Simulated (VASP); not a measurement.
# HgPt (P4/mmm) in VASP: notebook

HgPt is run at these levels: PBEsol; tasks: single point.

Program: VASP 6.6.1. These are calculated values, not measurements. Logs are shortened: lines on timing, memory, paths and dates and some standing lists are left out, and cuts for length are marked.

**1. The cell of the first run**

Symmetry: P4/mmm, No. 123, tetragonal system. The conventional cell has a = 2.882 Å, b = 2.882 Å, c = 3.710 Å, α = 90.00°, β = 90.00°, γ = 90.00°. Hg (site symmetry 4/mmm) has 8 Pt at 2.76 Å and 6 Hg at 2.88 to 3.71 Å within 3.8 Å. Pt (site symmetry 4/mmm) has 8 Hg at 2.76 Å and 6 Pt at 2.88 to 3.71 Å within 3.8 Å.

**2. Single point, PBEsol (strain -0.030 along x and y, -0.030 along z)**

Input file INCAR:

```
SYSTEM = HgPt
ALGO = Fast
EDIFF = 1E-7
ENCUT = 520
GGA = PS
ISIF = 2
ISMEAR = 0
LASPH = .True.
LCHARG = .True.
LELF = .True.
LREAL = .False.
LVHAR = .True.
LWAVE = .False.
NBANDS = 18
NELM = 80
PREC = Accurate
SIGMA = 0.15
```

Input file KPOINTS:

```
k-points
0
Gamma
  16 16 12
  0 0 0
```

Input file POSCAR:

```
HgPt
1.0
    2.8818700000      0.0000000000      0.0000000000
    0.0000000000      2.8818700000      0.0000000000
    0.0000000000      0.0000000000      3.7102500000
Hg Pt
1 1
Direct
    0.0000000000      0.0000000000      0.0000000000
    0.5000000000      0.5000000000      0.5000000000
```

Potentials or basis: VASP PAW PBE potentials, release 64 (Hg, Pt).

The run is started by

```bash
$ cat potpaw_PBE.64/Hg/POTCAR potpaw_PBE.64/Pt/POTCAR > POTCAR
$ mpirun -np 1 vasp_std > vasp.out
```

OUTCAR:

```text
SYSTEM = HgPt
   EDIFF = 1E-7
   ENCUT = 520
   GGA = PS
   ISIF = 2
   ISMEAR = 0
   LASPH = .True.
   LREAL = .False.
   NELM = 80
   PREC = Accurate

 ion  position               nearest neighbor table
   1  0.000  0.000  0.000-   2 2.76   2 2.76   2 2.76   2 2.76   2 2.76   2 2.76   2 2.76   2 2.76

   2  0.500  0.500  0.500-   1 2.76   1 2.76   1 2.76   1 2.76   1 2.76   1 2.76   1 2.76   1 2.76

  LATTYP: Found a simple tetragonal cell.
 ALAT       =     2.8818700000
 C/A-ratio  =     1.2874453046

  Lattice vectors:

 A1 = (   2.8818700000,   0.0000000000,   0.0000000000)
 A2 = (   0.0000000000,   2.8818700000,   0.0000000000)
 A3 = (   0.0000000000,   0.0000000000,   3.7102500000)

Analysis of symmetry for initial positions (statically):
=====================================================================
 Subroutine PRICEL returns:
 Original cell was already a primitive cell.

 Routine SETGRP: Setting up the symmetry group for a
 simple tetragonal supercell.

 Subroutine GETGRP returns: Found 16 space group operations
 (whereof 16 operations were pure point group operations)
 out of a pool of 16 trial point group operations.

The static configuration has the point symmetry D_4h.

Analysis of symmetry for dynamics (positions and initial velocities):
=====================================================================
 Subroutine PRICEL returns:
 Original cell was already a primitive cell.

 Routine SETGRP: Setting up the symmetry group for a
 simple tetragonal supercell.

 Subroutine GETGRP returns: Found 16 space group operations
 (whereof 16 operations were pure point group operations)
 out of a pool of 16 trial point group operations.

The dynamic configuration has the point symmetry D_4h.

 Subroutine INISYM returns: Found 16 space group operations
 (whereof 16 operations are pure point group operations),
 and found     1 'primitive' translations

----------------------------------------------------------------------------------------

                                     Primitive cell

  volume of cell :      30.8143

  direct lattice vectors                    reciprocal lattice vectors
     2.881870000  0.000000000  0.000000000     0.346996915  0.000000000  0.000000000
     0.000000000  2.881870000  0.000000000     0.000000000  0.346996915  0.000000000
     0.000000000  0.000000000  3.710250000     0.000000000  0.000000000  0.269523617

  length of vectors
     2.881870000  2.881870000  3.710250000     0.346996915  0.346996915  0.269523617

  position of ions in fractional coordinates (direct lattice)
     0.000000000  0.000000000  0.000000000
     0.500000000  0.500000000  0.500000000

  ion indices of the primitive-cell ions
   primitive index   ion index
                 1           1
                 2           2

----------------------------------------------------------------------------------------

 KPOINTS: k-points

Automatic generation of k-mesh.
 Grid dimensions read from file:
 generate k-points for:   16   16   12

 Generating k-lattice:

  Cartesian coordinates                     Fractional coordinates (reciprocal lattice)
     0.021687307  0.000000000  0.000000000     0.062500000  0.000000000  0.000000000
     0.000000000  0.021687307  0.000000000     0.000000000  0.062500000  0.000000000
     0.000000000  0.000000000  0.022460301     0.000000000  0.000000000  0.083333333

  Length of vectors
     0.021687307  0.021687307  0.022460301

  Shift w.r.t. Gamma in fractional coordinates (k-lattice)
     0.000000000  0.000000000  0.000000000

 Subroutine IBZKPT returns following result:
 ===========================================

 Found    315 irreducible k-points:

 Following reciprocal coordinates:
            Coordinates               Weight
  0.000000  0.000000  0.000000      1.000000
  0.062500  0.000000  0.000000      4.000000
  0.125000  0.000000  0.000000      4.000000
  0.187500  0.000000  0.000000      4.000000
  0.250000  0.000000  0.000000      4.000000
  0.312500  0.000000  0.000000      4.000000
[... 16 lines left out ...]
  0.437500  0.125000  0.000000      8.000000
  0.500000  0.125000  0.000000      4.000000
 [... further k-points ...]
   k-points           NKPTS =    315   k-points in BZ     NKDIM =    315   number of bands    NBANDS=     18
   number of dos      NEDOS =    301   number of ions     NIONS =      2
   total plane-waves  NPLWV =  16128
   dimension x,y,z NGX =    24 NGY =   24 NGZ =   28
   dimension x,y,z NGXF=    48 NGYF=   48 NGZF=   56
   ions per type =               1   1
   NGX,Y,Z   is equivalent  to a cutoff of  13.84, 13.84, 12.55 a.u.
   NGXF,Y,Z  is equivalent  to a cutoff of  27.69, 27.69, 25.09 a.u.
 SYSTEM =  HgPt
   PREC   = accura    normal or accurate (medium, high low for compatibility)
   ISTART =      0    job   : 0-new  1-cont  2-samecut
   ICHARG =      2    charge: 1-file 2-atom 10-const
   ISPIN  =      1    spin polarized calculation?
   LNONCOLLINEAR =      F non collinear calculations
   LSORBIT =      F    spin-orbit coupling
   LASPH  =      T    aspherical Exc in radial PAW
   ENCUT  =  520.0 eV  38.22 Ry    6.18 a.u.   5.36  5.36  6.90*2*pi/ulx,y,z
   NELM   =     80;   NELMIN=  2; NELMDL= -5     # of ELM steps
   EDIFF  = 0.1E-06   stopping-criterion for ELM
   LREAL  =      F    real-space projection
   EDIFFG = 0.1E-05   stopping-criterion for IOM
   NSW    =      0    number of steps for IOM
   IBRION =     -1    ionic relax: 0-MD 1-quasi-New 2-CG
   NFREE  =      0    steps in history (QN), initial steepest desc. (CG)
   ISIF   =      2    stress and relaxation
   ISYM   =      2    0-nonsym 1-usesym 2-fastsym
   POTIM  = 0.5000    time-step for ionic-motion
   TEBEG  =    0.0;   TEEND  =   0.0 temperature during run
   PSTRESS=    0.0 pullay stress
   NELECT =      22.0000    total number of electrons
   NUPDOWN=      -1.0000    fix difference up-down
   EMIN   =  10.00;   EMAX   =-10.00  energy-range for DOS
   EFERMI =   0.00;   METHOD = LEGACY
   ISMEAR =     0;   SIGMA  =   0.15  broadening in eV -4-tet -1-fermi 0-gaus
   EFERMI_NEDOS =   21; number of points for ismear=-14 and -15
   IALGO  =     68    algorithm
   IMIX   =      4    mixing-type and parameters
     AMIX     =   0.40;   BMIX     =  1.00
     AMIX_MAG =   1.60;   BMIX_MAG =  1.00
  volume/ion in A,a.u.               =      15.41       103.97
  Fermi-wavevector in a.u.,A,eV,Ry     =   1.463182  2.765013 29.128742  2.140902
  Thomas-Fermi vector in A             =   2.579307
   LORBIT       =      0    0 simple, 1 ext, 2 COOP (PROOUT), +10 PAW based schemes
   GGA     = PS    functional components
   LHFCALC =     F    Hartree Fock is set to
   AEXX    =    0.0000 exact exchange contribution
   IVDW    =     0    specifies the selected vdW correction
   LEPSILON=     F    determine dielectric tensor
   LRPA    =     F    only Hartree local field effects (RPA)
 non-spin polarized calculation
 RMM-DIIS sequential band-by-band and
 Gauss-broadening in eV      SIGMA  =   0.15
  energy-cutoff  :      520.00
  volume of cell :       30.81
 maximum number of plane-waves:       844
 NGX is ok and might be reduce to    24
   NGX = 11   NGY = 11   NGZ = 13

 number of electron      22.0000007 magnetization

 Free energy of the ion-electron system (eV)
  ---------------------------------------------------
  ext. energy  EPLUGINS =         0.00000000
  ---------------------------------------------------
  free energy    TOTEN  =        -7.24632019 eV

  energy without entropy =       -7.24078751  energy(sigma->0) =       -7.24355385

 E-fermi :   8.7604     XC(G=0): -13.4867

 val. band max:        8.7557855845   @ k =   0.5000   0.1250   0.5000
 cond. band min:       8.7756204393   @ k =   0.5000   0.4375   0.0833
 fundamental gap:      0.0198348548
 Fermi energy:         8.7603646609

 k-point     1 :       0.0000    0.0000    0.0000
  band No.  band energies     occupation
      1      -3.0420      2.00000
      2      -0.8749      2.00000
      3      -0.7278      2.00000
      4       1.1665      2.00000
      5       1.1665      2.00000
      6       1.9956      2.00000
[... 10 lines left out ...]
     17      25.4966      0.00000
     18      27.0260      0.00000

 k-point     2 :       0.0625    0.0000    0.0000
  band No.  band energies     occupation
      1      -2.9474      2.00000
      2      -0.8298      2.00000
      3      -0.6777      2.00000
      4       1.1312      2.00000
      5       1.1853      2.00000
      6       1.9617      2.00000
[... 10 lines left out ...]
     17      25.7487      0.00000
     18      26.6393      0.00000

 k-point     3 :       0.1250    0.0000    0.0000
  band No.  band energies     occupation
      1      -2.6699      2.00000
      2      -0.7200      2.00000
      3      -0.5096      2.00000
      4       1.0322      2.00000
      5       1.2396      2.00000
      6       1.8667      2.00000
[... 10 lines left out ...]
     17      25.4467      0.00000
     18      26.4967      0.00000

 k-point     4 :       0.1875    0.0000    0.0000
  band No.  band energies     occupation
      1      -2.2318      2.00000
      2      -0.5702      2.00000
      3      -0.2190      2.00000
      4       0.8878      2.00000
      5       1.3235      2.00000
      6       1.7278      2.00000
[... 375 lines left out ...]
      4       0.6132      2.00000
      5       1.2082      2.00000
      6       1.8616      2.00000
[... 10 lines left out ...]
     17      22.9022      0.00000
     18      24.3991      0.00000

 k-point    23 :       0.4375    0.1250    0.0000
  band No.  band energies     occupation
      1      -0.1006      2.00000
      2       0.2275      2.00000
      3       0.3822      2.00000
      4       0.5517      2.00000
      5       1.1892      2.00000
      6       2.4476      2.00000
[... 10 lines left out ...]
     17      21.7168      0.00000
     18      23.6133      0.00000

 k-point    24 :       0.5000    0.1250    0.0000
  band No.  band energies     occupation
      1       0.0047      2.00000
      2       0.1973      2.00000
      3       0.4297      2.00000
      4       0.5168      2.00000
      5       1.1814      2.00000
      6       2.7621      2.00000
[... 10 lines left out ...]
     17      22.0825      0.00000
     18      23.2273      0.00000

 [... further k-points ...]

------------------------ aborting loop because EDIFF is reached ----------------------------------------

  FORCE on cell =-STRESS in cart. coord.  units (eV):
  Direction    XX          YY          ZZ          XY          YZ          ZX
  --------------------------------------------------------------------------------------
  -------------------------------------------------------------------------------------
  Total        5.2919489      5.2919489      5.5992277      0.0000000      0.0000000      0.0000000
  in kB      275.1530157    275.1530157    291.1298691      0.0000000      0.0000000      0.0000000
  external PRESSURE =     280.4786335 kB  Pullay stress =       0.0000000 kB

 VOLUME and BASIS-vectors are now :
 -----------------------------------------------------------------------------
  energy-cutoff  :      520.00
  volume of cell :       30.81
      direct lattice vectors                 reciprocal lattice vectors
     2.881870000  0.000000000  0.000000000     0.346996915  0.000000000  0.000000000
     0.000000000  2.881870000  0.000000000     0.000000000  0.346996915  0.000000000
     0.000000000  0.000000000  3.710250000     0.000000000  0.000000000  0.269523617

 POSITION                                       TOTAL-FORCE (eV/Angst)
 -----------------------------------------------------------------------------------
      0.00000      0.00000      0.00000         0.000000      0.000000      0.000000
      1.44094      1.44094      1.85512         0.000000      0.000000      0.000000
 -----------------------------------------------------------------------------------
    total drift:                                0.000000      0.000000     -0.000000

  FREE ENERGIE OF THE ION-ELECTRON SYSTEM (eV)
  ---------------------------------------------------
  free  energy   TOTEN  =        -7.2463201874 eV

  energy  without entropy=       -7.2407875147  energy(sigma->0) =       -7.24355385
```

Wall time 1.8 min (1 thread of Intel Xeon Platinum 8259CL at 2.50GHz (Skylake/Cascade Lake), shared host); peak memory 0.29 GiB.

Results:

| Quantity | Value |
| --- | --- |
| Free energy | -7.2463 eV |
| Pressure | 28.0 GPa |
| Band gap on the k mesh | zero (bands 11 and 12 overlap by 4.16 eV) |

Levels at points of the mesh, in eV from the Fermi level:
| k point | band 9 | band 10 | band 11 | band 12 | band 13 | band 14 |
| --- | --- | --- | --- | --- | --- | --- |
| (0.00, 0.00, 0.00) | -1.30 | -1.30 | -1.05 | 1.30 | 7.63 | 8.56 |
| (0.50, 0.00, 0.00) | -3.65 | -2.86 | -2.05 | 0.87 | 9.27 | 10.54 |
| (0.50, 0.50, 0.00) | -1.61 | -0.60 | -0.60 | -0.05 | 4.75 | 5.93 |
| (0.00, 0.00, 0.50) | -2.78 | -2.66 | -2.66 | -1.28 | 14.49 | 14.49 |
| (0.50, 0.00, 0.50) | -1.77 | -1.73 | -1.29 | -1.18 | 3.15 | 3.60 |
| (0.50, 0.50, 0.50) | -1.98 | -0.04 | 1.96 | 5.60 | 6.24 | 6.24 |

Caveat: the cell differs from its parent crystal (strain -0.030 along x and y, -0.030 along z); the cell stands under pressure; the PAW data sets were made with another functional, which shifts forces and pressure a little; spin-orbit coupling is left out, which moves the levels of the heavy elements.

[end of part 1 of 2]

The gap in the log of VASP goes by the Fermi energy; the results here count the filled bands.